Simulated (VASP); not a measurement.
# YZn (Pm-3m) in VASP: a series of runs, part 2 of 2

VASP 6.6.1.

### 5 Single point, PBEsol

This run uses another cell than the first one, of 22.56 Å³/atom.

INCAR

```
SYSTEM = YZn
  ALGO = Fast
  EDIFF = 1E-6
  ENCUT = 520
  GGA = PS
  ISIF = 2
  ISMEAR = 0
  LASPH = .TRUE.
  LCHARG = .TRUE.
  LELF = .TRUE.
  LREAL = .FALSE.
  LVHAR = .TRUE.
  LWAVE = .FALSE.
  NBANDS = 18
  NELM = 60
  PREC = Accurate
  SIGMA = 0.1
```

KPOINTS

```
k-points
0
G
  12 12 12
  0 0 0
```

POSCAR

```
YZn
1.0
    3.5600000000      0.0000000000      0.0000000000
    0.0000000000      3.5600000000      0.0000000000
    0.0000000000      0.0000000000      3.5600000000
Y Zn
1 1
Direct
    0.0000000000      0.0000000000      0.0000000000
    0.5000000000      0.5000000000      0.5000000000
```

Potentials or basis: VASP PAW PBE potentials, release 64 (Y_sv, Zn).

The run is started by

```
$ cat potpaw_PBE.64/Y_sv/POTCAR potpaw_PBE.64/Zn/POTCAR > POTCAR
$ mpirun -np 1 vasp_std > vasp.out
```

OUTCAR:

```text
SYSTEM = YZn
   EDIFF = 1E-6
   ENCUT = 520
   GGA = PS
   ISIF = 2
   ISMEAR = 0
   LASPH = .TRUE.
   LREAL = .FALSE.
   NELM = 60
   PREC = Accurate

 ion  position               nearest neighbor table
   1  0.000  0.000  0.000-   2 3.08   2 3.08   2 3.08   2 3.08   2 3.08   2 3.08   2 3.08   2 3.08

   2  0.500  0.500  0.500-   1 3.08   1 3.08   1 3.08   1 3.08   1 3.08   1 3.08   1 3.08   1 3.08

  LATTYP: Found a simple cubic cell.
 ALAT       =     3.5600000000

  Lattice vectors:

 A1 = (   3.5600000000,   0.0000000000,   0.0000000000)
 A2 = (   0.0000000000,   3.5600000000,   0.0000000000)
 A3 = (   0.0000000000,   0.0000000000,   3.5600000000)

Analysis of symmetry for initial positions (statically):
=====================================================================
 Subroutine PRICEL returns:
 Original cell was already a primitive cell.

 Routine SETGRP: Setting up the symmetry group for a
 simple cubic supercell.

 Subroutine GETGRP returns: Found 48 space group operations
 (whereof 48 operations were pure point group operations)
 out of a pool of 48 trial point group operations.

The static configuration has the point symmetry O_h .

[... 160 lines left out ...]
  energy without entropy =       -9.10942326  energy(sigma->0) =       -9.11592765

 E-fermi :   3.0810     XC(G=0): -10.5298

 val. band max:        3.0791679838   @ k =   0.5000   0.3333   0.0833
 cond. band min:       3.1292346571   @ k =   0.4167   0.3333   0.0000
 fundamental gap:      0.0500666733
 Fermi energy:         3.0810330452

 k-point     1 :       0.0000    0.0000    0.0000
  band No.  band energies     occupation
      1     -39.5217      2.00000
      2     -19.3913      2.00000
      3     -19.3913      2.00000
      4     -19.3913      2.00000
      5      -3.9720      2.00000
      6      -3.9677      2.00000
[... 481 lines left out ...]
      5      -3.9394      2.00000
      6      -3.8943      2.00000
[... 10 lines left out ...]
     17       9.5255      0.00000
     18      11.0337      0.00000

 [... further k-points ...]

------------------------ aborting loop because EDIFF is reached ----------------------------------------

  FORCE on cell =-STRESS in cart. coord.  units (eV):
  Direction    XX          YY          ZZ          XY          YZ          ZX
  --------------------------------------------------------------------------------------
  -------------------------------------------------------------------------------------
  Total       -0.5873790     -0.5873790     -0.5873790     -0.0000000      0.0000000     -0.0000000
  in kB      -20.8583054    -20.8583054    -20.8583054     -0.0000000      0.0000000     -0.0000000
  external PRESSURE =     -20.8583054 kB  Pullay stress =       0.0000000 kB

 VOLUME and BASIS-vectors are now :
 -----------------------------------------------------------------------------
  energy-cutoff  :      520.00
  volume of cell :       45.12
      direct lattice vectors                 reciprocal lattice vectors
     3.560000000  0.000000000  0.000000000     0.280898876  0.000000000  0.000000000
     0.000000000  3.560000000  0.000000000     0.000000000  0.280898876  0.000000000
     0.000000000  0.000000000  3.560000000     0.000000000  0.000000000  0.280898876

 POSITION                                       TOTAL-FORCE (eV/Angst)
 -----------------------------------------------------------------------------------
      0.00000      0.00000      0.00000         0.000000      0.000000      0.000000
      1.78000      1.78000      1.78000         0.000000      0.000000      0.000000
 -----------------------------------------------------------------------------------
    total drift:                                0.000000      0.000000      0.000000

  FREE ENERGIE OF THE ION-ELECTRON SYSTEM (eV)
  ---------------------------------------------------
  free  energy   TOTEN  =        -9.1224320320 eV

  energy  without entropy=       -9.1094232638  energy(sigma->0) =       -9.11592765
```

stdout:

```text
POSCAR found type information on POSCAR Y Zn
 POSCAR found :  2 types and       2 ions
 scaLAPACK will be used
 -----------------------------------------------------------------------------
|                                                                             |
|                                                                             |
|     You enforced a specific xc type in the INCAR file but a different       |
|     I HOPE YOU KNOW WHAT YOU ARE DOING!                                     |
|                                                                             |
 -----------------------------------------------------------------------------

 LDA part: xc-table for (Slater+PW92), standard interpolation
 POSCAR, INCAR and KPOINTS ok, starting setup
 FFT: planning ... GRIDC
 FFT: planning ... GRID_SOFT
 FFT: planning ... GRID
 WAVECAR not read
 entering main loop
```

Wall time 41 s (1 thread of Intel Xeon 6975P-C (Granite Rapids), shared host); peak memory 0.23 GiB.

What came out:

* Free energy: -9.1224 eV
* Pressure: -2.1 GPa
* Band gap on the k mesh: zero (an odd number of electrons rules out a gap without spin polarisation)

Caveat: the PAW data sets were made with another functional, which shifts forces and pressure a little.

### 6 Overview

| cell | gap on the mesh (eV) | pressure (GPa) |
| --- | --- | --- |
| a = 3.521 Å, 2 atoms | none | -0.1 |
| a = 3.556 Å, 2 atoms | none | -1.9 |
| a = 3.560 Å, 2 atoms | none | -2.1 |

Alike in all rows: task single point; level PBEsol; potentials or basis VASP PAW PBE potentials, release 64 (Y_sv, Zn); no spin polarisation; k mesh 12 × 12 × 12; cutoff (eV) 520; smearing gaussian 0.1 eV.

Caveats: the PAW data sets were made with another functional, which shifts forces and pressure a little.

Total energies depend on the potentials used, so only differences within one code and one set of settings carry meaning.
